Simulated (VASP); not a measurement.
# LiMg in VASP: single point with PBEsol

Aim: the single point of LiMg with PBEsol.

Program: VASP 6.6.1. These are calculated values, not measurements. Logs are shortened: lines on timing, memory, paths and dates and some standing lists are left out, and cuts for length are marked.

**1. The cell of the first run**

The cell holds a slab with vacuum, 6 atoms: a = 3.013 Å, b = 5.724 Å, c = 18.891 Å, α = 90.00°, β = 90.00°, γ = 100.44°.

**2. Single point, PBEsol**

The input, INCAR:

```
SYSTEM = LiMg
ALGO = Normal
DIPOL = 0.5 0.5 0.498
EDIFF = 1E-7
ENCUT = 520
GGA = PS
IDIPOL = 3
ISIF = 2
ISMEAR = 0
LASPH = .TRUE.
LCHARG = .FALSE.
LDIPOL = .TRUE.
LREAL = .FALSE.
LWAVE = .FALSE.
NBANDS = 16
NELM = 100
PREC = Accurate
SIGMA = 0.1
```

The input, KPOINTS:

```
k-points
0
G
  10 5 1
  0 0 0
```

The input, POSCAR:

```
LiMg
1.0
    3.0126719652      0.0000000000      0.0000000000
   -1.0368797563      5.6294765090      0.0000000000
    0.0000000000      0.0000000000     18.8912291572
Li Mg
3 3
Direct
    0.2572790124      0.7475285953      0.3705423264
    0.5068959608      0.4968013262      0.4954053018
    0.7070412668      0.2494386221      0.6251843790
    0.7572790124      0.2475285953      0.3705423264
    0.0088076723      0.9961396828      0.5002057611
    0.2928805041      0.7305985905      0.6248919876
```

Potentials or basis: VASP PAW PBE potentials, release 64 (Li_sv, Mg).

The run is started by

```sh
$ cat potpaw_PBE.64/Li_sv/POTCAR potpaw_PBE.64/Mg/POTCAR > POTCAR
$ mpirun -np 1 vasp_std > vasp.out
```

OUTCAR:

```text
SYSTEM = LiMg
   EDIFF = 1E-7
   ENCUT = 520
   GGA = PS
   ISIF = 2
   ISMEAR = 0
   LASPH = .TRUE.
   LREAL = .FALSE.
   NELM = 100
   PREC = Accurate

 ion  position               nearest neighbor table
   1  0.257  0.748  0.371-   4 2.98   4 2.98   5 3.00
   2  0.507  0.497  0.495-   6 2.92   4 2.93   5 2.98   5 2.99
   3  0.707  0.249  0.625-   6 2.99   5 3.00   6 3.01
   4  0.757  0.248  0.371-   2 2.93   1 2.98   1 2.98   5 3.01   5 3.46
   5  0.009  0.996  0.500-   2 2.98   2 2.99   1 3.00   3 3.00   4 3.01   6 3.01   6 3.36   4 3.46

   6  0.293  0.731  0.625-   2 2.92   3 2.99   3 3.01   5 3.01   5 3.36

  LATTYP: Found a simple monoclinic cell.
 ALAT       =     3.0126719652
 B/A-ratio  =     6.2705894885
 C/A-ratio  =     1.9000310509
 COS(beta)  =    -0.1811406205

  Lattice vectors:

 A1 = (   3.0126719652,   0.0000000000,   0.0000000000)
 A2 = (   0.0000000000,   0.0000000000, -18.8912291572)
 A3 = (  -1.0368797563,   5.6294765090,   0.0000000000)

Analysis of symmetry for initial positions (statically):
=====================================================================
 Subroutine PRICEL returns:
 Original cell was already a primitive cell.

 Routine SETGRP: Setting up the symmetry group for a
 simple monoclinic supercell.

 Subroutine GETGRP returns: Found  1 space group operations
 (whereof  1 operations were pure point group operations)
 out of a pool of  4 trial point group operations.

The static configuration has the point symmetry C_1 .

Analysis of symmetry for dynamics (positions and initial velocities):
=====================================================================
 Subroutine PRICEL returns:
 Original cell was already a primitive cell.

 Routine SETGRP: Setting up the symmetry group for a
 simple monoclinic supercell.

 Subroutine GETGRP returns: Found  1 space group operations
 (whereof  1 operations were pure point group operations)
 out of a pool of  4 trial point group operations.

The dynamic configuration has the point symmetry C_1 .

 Subroutine INISYM returns: Found  1 space group operations
 (whereof  1 operations are pure point group operations),
 and found     1 'primitive' translations

----------------------------------------------------------------------------------------

                                     Primitive cell

  volume of cell :     320.3908

  direct lattice vectors                    reciprocal lattice vectors
     3.012671965  0.000000000  0.000000000     0.331931260  0.061137621  0.000000000
    -1.036879756  5.629476509  0.000000000     0.000000000  0.177636410  0.000000000
     0.000000000  0.000000000 18.891229157     0.000000000  0.000000000  0.052934618

  length of vectors
     3.012671965  5.724170280 18.891229157     0.337514696  0.177636410  0.052934618

  position of ions in fractional coordinates (direct lattice)
     0.257279012  0.747528595  0.370542326
     0.506895961  0.496801326  0.495405302
     0.707041267  0.249438622  0.625184379
     0.757279012  0.247528595  0.370542326
     0.008807672  0.996139683  0.500205761
     0.292880504  0.730598591  0.624891988

  ion indices of the primitive-cell ions
   primitive index   ion index
                 1           1
                 2           2
                 3           3
                 4           4
                 5           5
                 6           6

----------------------------------------------------------------------------------------

 KPOINTS: k-points

Automatic generation of k-mesh.
 Grid dimensions read from file:
 generate k-points for:   10    5    1

 Generating k-lattice:

  Cartesian coordinates                     Fractional coordinates (reciprocal lattice)
     0.033193126  0.006113762  0.000000000     0.100000000  0.000000000  0.000000000
     0.000000000  0.035527282  0.000000000     0.000000000  0.200000000  0.000000000
     0.000000000  0.000000000  0.052934618     0.000000000  0.000000000  1.000000000

  Length of vectors
     0.033751470  0.035527282  0.052934618

  Shift w.r.t. Gamma in fractional coordinates (k-lattice)
     0.000000000  0.000000000  0.000000000

 Subroutine IBZKPT returns following result:
 ===========================================

 Found     26 irreducible k-points:

 Following reciprocal coordinates:
            Coordinates               Weight
  0.000000  0.000000  0.000000      1.000000
  0.100000  0.000000  0.000000      2.000000
  0.200000  0.000000  0.000000      2.000000
  0.300000  0.000000  0.000000      2.000000
  0.400000  0.000000  0.000000      2.000000
  0.500000  0.000000  0.000000      1.000000
[... 16 lines left out ...]
 -0.400000  0.400000  0.000000      2.000000
 -0.300000  0.400000  0.000000      2.000000
 [... further k-points ...]
   k-points           NKPTS =     26   k-points in BZ     NKDIM =     26   number of bands    NBANDS=     16
   number of dos      NEDOS =    301   number of ions     NIONS =      6
   total plane-waves  NPLWV = 165888
   dimension x,y,z NGX =    24 NGY =   48 NGZ =  144
   dimension x,y,z NGXF=    48 NGYF=   96 NGZF=  288
   ions per type =               3   3
   NGX,Y,Z   is equivalent  to a cutoff of  13.24, 13.94, 12.67 a.u.
   NGXF,Y,Z  is equivalent  to a cutoff of  26.49, 27.88, 25.34 a.u.
 SYSTEM =  LiMg
   PREC   = accura    normal or accurate (medium, high low for compatibility)
   ISTART =      0    job   : 0-new  1-cont  2-samecut
   ICHARG =      2    charge: 1-file 2-atom 10-const
   ISPIN  =      1    spin polarized calculation?
   LNONCOLLINEAR =      F non collinear calculations
   LSORBIT =      F    spin-orbit coupling
   LASPH  =      T    aspherical Exc in radial PAW
   ENCUT  =  520.0 eV  38.22 Ry    6.18 a.u.   5.60 10.64 35.13*2*pi/ulx,y,z
   NELM   =    100;   NELMIN=  2; NELMDL= -5     # of ELM steps
   EDIFF  = 0.1E-06   stopping-criterion for ELM
   LREAL  =      F    real-space projection
   EDIFFG = 0.1E-05   stopping-criterion for IOM
   NSW    =      0    number of steps for IOM
   IBRION =     -1    ionic relax: 0-MD 1-quasi-New 2-CG
   NFREE  =      0    steps in history (QN), initial steepest desc. (CG)
   ISIF   =      2    stress and relaxation
   ISYM   =      2    0-nonsym 1-usesym 2-fastsym
   POTIM  = 0.5000    time-step for ionic-motion
   TEBEG  =    0.0;   TEEND  =   0.0 temperature during run
   PSTRESS=    0.0 pullay stress
   NELECT =      15.0000    total number of electrons
   NUPDOWN=      -1.0000    fix difference up-down
   EMIN   =  10.00;   EMAX   =-10.00  energy-range for DOS
   EFERMI =   0.00;   METHOD = LEGACY
   ISMEAR =     0;   SIGMA  =   0.10  broadening in eV -4-tet -1-fermi 0-gaus
   EFERMI_NEDOS =   21; number of points for ismear=-14 and -15
   IALGO  =     38    algorithm
   IMIX   =      4    mixing-type and parameters
     AMIX     =   0.40;   BMIX     =  1.00
     AMIX_MAG =   1.60;   BMIX_MAG =  1.00
  volume/ion in A,a.u.               =      53.40       360.35
  Fermi-wavevector in a.u.,A,eV,Ry     =   0.590036  1.115006  4.736767  0.348143
  Thomas-Fermi vector in A             =   1.637922
   LORBIT       =      0    0 simple, 1 ext, 2 COOP (PROOUT), +10 PAW based schemes
   GGA     = PS    functional components
   LHFCALC =     F    Hartree Fock is set to
   AEXX    =    0.0000 exact exchange contribution
   IVDW    =     0    specifies the selected vdW correction
   LEPSILON=     F    determine dielectric tensor
   LRPA    =     F    only Hartree local field effects (RPA)
 non-spin polarized calculation
 Gauss-broadening in eV      SIGMA  =   0.10
  energy-cutoff  :      520.00
  volume of cell :      320.39
 maximum number of plane-waves:      8683
   NGX = 11   NGY = 21   NGZ = 71

 dipolmoment           0.000000      0.000000     -0.000053 electrons x Angstroem

 number of electron      14.9999999 magnetization

 dipolmoment           0.000000      0.000000      0.000084 electrons x Angstroem

 Free energy of the ion-electron system (eV)
  ---------------------------------------------------
  ext. energy  EPLUGINS =         0.00000000
  ---------------------------------------------------
  free energy    TOTEN  =        -9.84779085 eV

  energy without entropy =       -9.82763712  energy(sigma->0) =       -9.83771399

 E-fermi :  -1.4329     XC(G=0):  -3.9609

 val. band max:       -1.4591675058   @ k =   0.4000   0.2000   0.0000
 cond. band min:      -1.4284427333   @ k =  -0.1000   0.4000   0.0000
 fundamental gap:      0.0307247724
 Fermi energy:        -1.4329028615

 k-point     1 :       0.0000    0.0000    0.0000
  band No.  band energies     occupation
      1     -47.5603      2.00000
      2     -47.5493      2.00000
      3     -47.1210      2.00000
      4      -6.7923      2.00000
      5      -5.5232      2.00000
      6      -3.5147      2.00000
[... 8 lines left out ...]
     15       2.2565      0.00000
     16       2.4647      0.00000

 k-point     2 :       0.1000    0.0000    0.0000
  band No.  band energies     occupation
      1     -47.5596      2.00000
      2     -47.5486      2.00000
      3     -47.1203      2.00000
      4      -6.6331      2.00000
      5      -5.3644      2.00000
      6      -3.3617      2.00000
[... 8 lines left out ...]
     15       2.4162      0.00000
     16       2.6063      0.00000

 k-point     3 :       0.2000    0.0000    0.0000
  band No.  band energies     occupation
      1     -47.5577      2.00000
      2     -47.5467      2.00000
      3     -47.1183      2.00000
      4      -6.1575      2.00000
      5      -4.8905      2.00000
      6      -2.9076      2.00000
[... 8 lines left out ...]
     15       2.8741      0.00000
     16       2.9509      0.00000
[... 362 lines left out ...]
 k-point    23 :      -0.4000    0.4000    0.0000
  band No.  band energies     occupation
      1     -47.5535      2.00000
      2     -47.5425      2.00000
      3     -47.1140      2.00000
      4      -4.1175      2.00000
      5      -2.9515      2.00000
      6      -1.8721      2.00000
[... 8 lines left out ...]
     15       2.4640      0.00000
     16       3.0436      0.00000

 k-point    24 :      -0.3000    0.4000    0.0000
  band No.  band energies     occupation
      1     -47.5554      2.00000
      2     -47.5444      2.00000
      3     -47.1160      2.00000
      4      -5.1284      2.00000
      5      -3.9972      2.00000
      6      -2.8152      2.00000
[... 8 lines left out ...]
     15       2.8471      0.00000
     16       3.1190      0.00000

 [... further k-points ...]

------------------------ aborting loop because EDIFF is reached ----------------------------------------

 vacuum level on the upper side and lower side of the slab       (xc-potential included)        -0.183        -0.178

  FORCE on cell =-STRESS in cart. coord.  units (eV):
  Direction    XX          YY          ZZ          XY          YZ          ZX
  --------------------------------------------------------------------------------------
  -------------------------------------------------------------------------------------
  Total       -0.2677428      0.0910130     -0.0389357      0.5717560     -0.0092755     -0.0093708
  in kB       -1.3389007      0.4551284     -0.1947057      2.8591785     -0.0463840     -0.0468607
  external PRESSURE =      -0.3594927 kB  Pullay stress =       0.0000000 kB

 VOLUME and BASIS-vectors are now :
 -----------------------------------------------------------------------------
  energy-cutoff  :      520.00
  volume of cell :      320.39
      direct lattice vectors                 reciprocal lattice vectors
     3.012671965  0.000000000  0.000000000     0.331931260  0.061137621  0.000000000
    -1.036879756  5.629476509  0.000000000     0.000000000  0.177636410  0.000000000
     0.000000000  0.000000000 18.891229157     0.000000000  0.000000000  0.052934618

 POSITION                                       TOTAL-FORCE (eV/Angst)
 -----------------------------------------------------------------------------------
      0.00000      4.20819      7.00000         0.041578     -0.008621     -0.002521
      1.01199      2.79673      9.35882         0.004016     -0.011480     -0.005603
      1.87145      1.40421     11.81050        -0.003381     -0.007367     -0.003061
      2.02478      1.39346      7.00000        -0.040824      0.013692      0.000676
     -1.00634      5.60774      9.44950        -0.001776      0.005278      0.002490
      0.12481      4.11289     11.80498         0.000388      0.008498      0.008019
 -----------------------------------------------------------------------------------
    total drift:                               -0.000083      0.000674     -0.000579

  FREE ENERGIE OF THE ION-ELECTRON SYSTEM (eV)
  ---------------------------------------------------
  free  energy   TOTEN  =        -9.8477908520 eV

  energy  without entropy=       -9.8276371240  energy(sigma->0) =       -9.83771399

 vacuum level on the upper side and lower side of the slab         2.035         2.040
```

It took 1.8 min on 1 thread of Intel Xeon 6975P-C (Granite Rapids), shared host; peak memory 0.45 GiB.

What came out:

- Free energy: -9.8478 eV
- Largest force: 0.043 eV/Å

Forces on the atoms (eV/Å):
```
Li   0.042 -0.009 -0.003
Li   0.004 -0.011 -0.006
Li  -0.003 -0.007 -0.003
Mg  -0.041  0.014  0.001
Mg  -0.002  0.005  0.002
Mg   0.000  0.008  0.008
```

Caveat: the cutoff is under 1.25 times the usual one of these potentials, so pressure, stress and relaxed cells hold a basis-set (Pulay) error; the PAW data sets were made with another functional, which shifts forces and pressure a little.
